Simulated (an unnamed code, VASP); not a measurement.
## Cross-check of ZnTePbO between VASP and the unnamed code

Aim: how closely do two programs agree when they are given the same cell, functional and k mesh? The cell is invented: As first built, before any earlier steps moved the atoms (in the runner's words): it takes the ZnCdTe2 structure with some of its atoms replaced by other elements, volume scaled by an estimate. It may not be a known or stable phase. The cell is taken from a series of VASP runs on this material, whose earlier steps may have relaxed, scaled or displaced it; both programs get it as it stands.

Program: the unnamed code. Level of theory: plane waves, with VASP 6.6.1 beside it; band structure at BLYP and single point at BLYP. Results are calculated unless marked as measured.

## Step 1: Set-up

Symmetry: R3m, No. 160, trigonal system. Conventional cell: a = 4.338 Å, b = 4.338 Å, c = 20.301 Å, α = 90.00°, β = 90.00°, γ = 120.00°. Pb has 3 O at 2.55 Å and 1 Te at 3.25 Å nearest. Nearest to Te lie 3 Zn at 2.71 Å and 1 Pb at 3.25 Å. Zn has 1 O at 2.01 Å and 3 Te at 2.71 Å nearest. Nearest to O lie 1 Zn at 2.01 Å and 3 Pb at 2.55 Å. As first built, before any earlier steps moved the atoms (in the runner's words): sites of the ZnCdTe2 structure (space group 160) filled with other elements, volume scaled by an estimate. Farther neighbours and most contacts between anions are not listed.

As a file:

```cif
data_structure
_symmetry_space_group_name_H-M 'P 1'
_symmetry_Int_Tables_number 1
_cell_length_a 7.2156
_cell_length_b 7.2156
_cell_length_c 7.2156
_cell_angle_alpha 34.985
_cell_angle_beta 34.985
_cell_angle_gamma 34.985
_cell_volume 110.27
loop_
_atom_site_label
_atom_site_type_symbol
_atom_site_fract_x
_atom_site_fract_y
_atom_site_fract_z
_atom_site_occupancy
Pb1 Pb 0.02434 0.02434 0.02434 1
Te2 Te 0.86411 0.86411 0.86411 1
Zn3 Zn 0.48022 0.48022 0.48022 1
O4 O 0.38132 0.38132 0.38132 1
```

## Step 2: VASP: band structure, BLYP

Levels along a path test the potential and the projectors away from the mesh points.

Lines of VASP's logs that name or quote its potential files are left out.

Contents of INCAR:

```
SYSTEM = ZnTePbO
PREC = Accurate
ENCUT = 520
EDIFF = 1E-06
NELM = 100
ISMEAR = -1
SIGMA = 0.05
LREAL = .FALSE.
ALGO = Normal
GGA = B5
ALDAX = 1
AGGAX = 1
AGGAC = 1
ALDAC = 0
NBANDS = 33
LORBIT = 11
LWAVE = .FALSE.
LCHARG = .FALSE.
KPAR = 2
```

Contents of POSCAR:

```
ZnTePbO
1.0
    2.1688472546      1.2521845630      6.7670364440
   -2.1688472546      1.2521845630      6.7670364440
    0.0000000000     -2.5043691261      6.7670364440
Pb Te Zn O
1 1 1 1
Direct
    0.0243430258      0.0243430258      0.0243430258
    0.8641109757      0.8641109757      0.8641109757
    0.4802215922      0.4802215922      0.4802215922
    0.3813244062      0.3813244062      0.3813244062
```

Contents of KPOINTS:

```
Automatic mesh
0
Gamma
6 6 6
0 0 0
```

Contents of KPOINTS_OPT:

```
Line mode
16
Line-mode
Reciprocal
  0.00000000   0.00000000   0.00000000 GAMMA
  0.50000000   0.00000000   0.00000000 L

  0.50000000   0.00000000   0.00000000 L
  0.50000000   0.18949364  -0.18949364 B1

  0.81050636   0.50000000   0.18949364 B
  0.50000000   0.50000000   0.50000000 Z

  0.50000000   0.50000000   0.50000000 Z
  0.00000000   0.00000000   0.00000000 GAMMA

  0.00000000   0.00000000   0.00000000 GAMMA
  0.34474682   0.00000000  -0.34474682 X

  0.65525318   0.34474682   0.00000000 Q
  0.50000000   0.50000000   0.00000000 F

  0.50000000   0.50000000   0.00000000 F
  0.65525318   0.65525318   0.18949364 P1

  0.65525318   0.65525318   0.18949364 P1
  0.50000000   0.50000000   0.50000000 Z

  0.50000000   0.00000000   0.00000000 L
  0.81050636   0.34474682   0.34474682 P
```

PAW data sets: Pb_d, Te, Zn and O (PBE family, release 64).

Command:

```
mpirun -np 2 vasp_std
```

Numbers of over 12 decimals in the logs are rounded to 6 here.

The program printed:

```text
[banner, memory and clock lines left out]
running    2 mpi-ranks, on    1 nodes
 distrk:  each k-point on    1 cores,    2 groups
 distr:  one band on    1 cores,    1 groups

 POSCAR found type information on POSCAR PbTeZnO
 POSCAR found :  4 types and       4 ions
|                                                                             |
|               ----> ADVICE to this user running VASP <----                  |
|                                                                             |
|     You enforced a specific xc type in the INCAR file but a different       |
|     [... a line on the potential file left out ...]
|     I HOPE YOU KNOW WHAT YOU ARE DOING!                                     |
|                                                                             |

 LDA part: xc-table for (Slater(with rela. corr.)+VWN5), standard interpolation
 POSCAR, INCAR and KPOINTS ok, starting setup
 FFT: planning ... GRIDC
 FFT: planning ... GRID_SOFT
 FFT: planning ... GRID
 WAVECAR not read
 entering main loop
       N       E                     dE             d eps       ncg     rms          rms(c)
DAV:   1     0.338600168994E+03    0.33860E+03   -0.16108E+04  2112   0.122E+03
DAV:   2     0.240288143008E+02   -0.31457E+03   -0.29436E+03  2120   0.325E+02
DAV:   3    -0.156313809350E+02   -0.39660E+02   -0.38849E+02  2579   0.121E+02
DAV:   4    -0.171569008145E+02   -0.15255E+01   -0.15208E+01  2452   0.250E+01
DAV:   5    -0.172053689064E+02   -0.48468E-01   -0.48463E-01  2773   0.480E+00    0.109E+01
DAV:   6    -0.142172754908E+02    0.29881E+01   -0.91891E+00  3381   0.435E+01    0.671E+00
DAV:   7    -0.139435060767E+02    0.27377E+00   -0.39156E+00  2261   0.102E+01    0.310E+00
DAV:   8    -0.139204328784E+02    0.23073E-01   -0.67164E-01  2362   0.420E+00    0.124E+00
DAV:   9    -0.139202191866E+02    0.21369E-03   -0.39457E-02  2484   0.160E+00    0.487E-01
DAV:  10    -0.139213833890E+02   -0.11642E-02   -0.14673E-02  2618   0.108E+00    0.242E-01
DAV:  11    -0.139209013176E+02    0.48207E-03   -0.33490E-03  2669   0.384E-01    0.540E-02
DAV:  12    -0.139209681077E+02   -0.66790E-04   -0.67728E-04  2302   0.158E-01    0.401E-02
DAV:  13    -0.139209633344E+02    0.47734E-05   -0.47641E-05  2682   0.458E-02    0.205E-02
DAV:  14    -0.139209662914E+02   -0.29570E-05   -0.52884E-06  2200   0.157E-02    0.152E-02
DAV:  15    -0.139209629167E+02    0.33746E-05   -0.11819E-05  2895   0.280E-02    0.199E-03
DAV:  16    -0.139209630408E+02   -0.12413E-06   -0.16859E-06  1998   0.669E-03
   1 F= -.13920963E+02 E0= -.13920963E+02  d E =-.723818E-07
 Start KPOINTS_OPT (optional k-point list driver)
k-point batch [1-32\144]
       N       E                     dE             ncg
DAV:   1     0.481045209373E+04   -0.21919E+05     2112
DAV:   2    -0.508580742759E+04   -0.98963E+04     2161
DAV:   3    -0.629917181715E+04   -0.12134E+04     2544
DAV:   4    -0.634671016924E+04   -0.47538E+02     2520
DAV:   5    -0.634826538020E+04   -0.15552E+01     2992
DAV:   6    -0.634830703701E+04   -0.41657E-01     2631
DAV:   7    -0.634830936431E+04   -0.23273E-02     3207
DAV:   8    -0.634830937924E+04   -0.14933E-04     2154
DAV:   9    -0.634830937986E+04   -0.61823E-06     1806
[...]
k-point batch [129-144\144]
       N       E                     dE             ncg
DAV:   1     0.130639586759E+05   -0.15752E+05     1056
DAV:   2     0.811263979522E+04   -0.49513E+04     1056
DAV:   3     0.752767706726E+04   -0.58496E+03     1325
DAV:   4     0.750475335739E+04   -0.22924E+02     1200
DAV:   5     0.750401197795E+04   -0.74138E+00     1440
DAV:   6     0.750398252926E+04   -0.29449E-01     1331
DAV:   7     0.750398123851E+04   -0.12907E-02     1592
DAV:   8     0.750398123098E+04   -0.75379E-05     1142
DAV:   9     0.750398123082E+04   -0.15513E-06      944
```

OUTCAR, selected parts (step 2):

```text
ion  position               nearest neighbor table
   1  0.024  0.024  0.024-   4 2.55   4 2.55   4 2.55   2 3.25   3 3.53   3 3.53   3 3.53
   2  0.864  0.864  0.864-   3 2.71   3 2.71   3 2.71   1 3.25
   3  0.480  0.480  0.480-   4 2.01   2 2.71   2 2.71   2 2.71   1 3.53   1 3.53   1 3.53
   4  0.381  0.381  0.381-   3 2.01   1 2.55   1 2.55   1 2.55

  LATTYP: Found a trigonal (rhomboedric) cell.
 ALAT       =     7.2155836097
 COS(alpha) =     0.8193054678

 Subroutine GETGRP returns: Found  6 space group operations
 (whereof  6 operations were pure point group operations)

The static configuration has the point symmetry C_3v.

 Found     32 irreducible k-points:

   k-points           NKPTS =     32   k-points in BZ     NKDIM =     32   number of bands    NBANDS=     33

   dimension x,y,z NGX =    54 NGY =   54 NGZ =   54
   dimension x,y,z NGXF=   108 NGYF=  108 NGZF=  108

   ENCUT  =  520.0 eV  38.22 Ry    6.18 a.u.  13.42 13.42 13.42*2*pi/ulx,y,z

   NELECT =      38.0000    total number of electrons

 k-points in reciprocal lattice and weights: Automatic mesh
   0.00000000  0.00000000  0.00000000       0.005
   0.16666667  0.00000000 -0.00000000       0.028
   0.33333333  0.00000000  0.00000000       0.028
   0.50000000  0.00000000  0.00000000       0.014
   0.16666667  0.16666667 -0.00000000       0.028
   0.33333333  0.16666667  0.00000000       0.056
   0.50000000  0.16666667  0.00000000       0.056
  -0.33333333  0.16666667 -0.00000000       0.056
  -0.16666667  0.16666667  0.00000000       0.028
[...]
-0.33333333  0.50000000  0.33333333       0.028
   0.50000000  0.50000000  0.50000000       0.005

 average (electrostatic) potential at core
       1 -94.2991       2 -90.3959       3 -35.4545       4 -71.3230

 E-fermi :   4.0712

 k-point     1 :       0.0000    0.0000    0.0000
  band No.  band energies     occupation
    ...
     15       0.9238      2.00000
     16       0.9238      2.00000
     17       2.2195      2.00000
     18       3.3679      2.00000
     19       3.3679      2.00000
     20       5.5254      0.00000
     21       7.0134      0.00000
     22       7.3503      0.00000
     23       7.3503      0.00000
     24       8.6974      0.00000
    ...

 k-point     2 :       0.1667    0.0000   -0.0000
  band No.  band energies     occupation
    ...
     15       0.7796      2.00000
     16       1.0160      2.00000
     17       2.0636      2.00000
     18       2.2632      2.00000
     19       3.0579      2.00000
     20       6.2710      0.00000
     21       6.6176      0.00000
     22       7.0999      0.00000
     23       7.5247      0.00000
     24       8.6693      0.00000
    ...

 k-point     3 :       0.3333    0.0000    0.0000
  band No.  band energies     occupation
    ...
     15       0.4281      2.00000
     16       0.5133      2.00000
     17       1.3403      2.00000
     18       2.4531      2.00000
     19       2.5541      2.00000
     20       5.5537      0.00000
     21       6.3956      0.00000
     22       6.8879      0.00000
     23       7.8281      0.00000
     24       8.9558      0.00000
    ...

  Total       -0.0064721     -0.0064721     -0.0043532      0.0000000      0.0000000      0.0000000
  in kB       -0.0940394     -0.0940394     -0.0632516      0.0000000      0.0000000      0.0000000
  external PRESSURE =      -0.0837768 kB  Pullay stress =       0.0000000 kB

  energy-cutoff  :      520.00
  volume of cell :      110.27
      direct lattice vectors                 reciprocal lattice vectors
     2.168847255  1.252184563  6.767036444     0.230537212  0.133100720  0.049258392
    -2.168847255  1.252184563  6.767036444    -0.230537212  0.133100720  0.049258392
     0.000000000 -2.504369126  6.767036444     0.000000000 -0.266201440  0.049258392

 POSITION                                       TOTAL-FORCE (eV/Angst)
 -----------------------------------------------------------------------------------
      0.00000     -0.00000      0.49419         0.000000     -0.000000      0.007781
      0.00000     -0.00000     17.54241         0.000000     -0.000000      0.004570
      0.00000     -0.00000      9.74903         0.000000      0.000000     -0.008999
      0.00000     -0.00000      7.74131         0.000000      0.000000     -0.003351
 -----------------------------------------------------------------------------------
    total drift:                               -0.000000     -0.000000      0.001723

  FREE ENERGIE OF THE ION-ELECTRON SYSTEM (eV)
  ---------------------------------------------------
  free  energy   TOTEN  =       -13.9209630408 eV

  energy  without entropy=      -13.9209629685  energy(sigma->0) =      -13.92096300

 total charge
# of ion       s       p       d       tot
------------------------------------------
    1        1.482   0.453   9.840  11.775
    2        1.369   2.059   0.019   3.446
    3        0.536   0.413   9.795  10.744
    4        1.571   3.320   0.000   4.891
--------------------------------------------------
tot          4.958   6.244  19.653  30.856

[... 3 further parts left out ...]
```

Spin-orbit coupling is off here; with elements this heavy it splits and shifts levels by tenths of an eV or more.

[end of part 1 of 2]

[Lines on the potential files, build, host, timing and source positions are cut from VASP's logs without a mark.]

[Logs are printed without paths, hosts, clocks, repeated set-up lines and the standing remarks that a program may print on its own settings, such as how far it seeks lower states.]

[Hosts, paths, dates, database ids (printed as entryN), source tags and the programs' standing remarks are cut or masked in the printed files.]
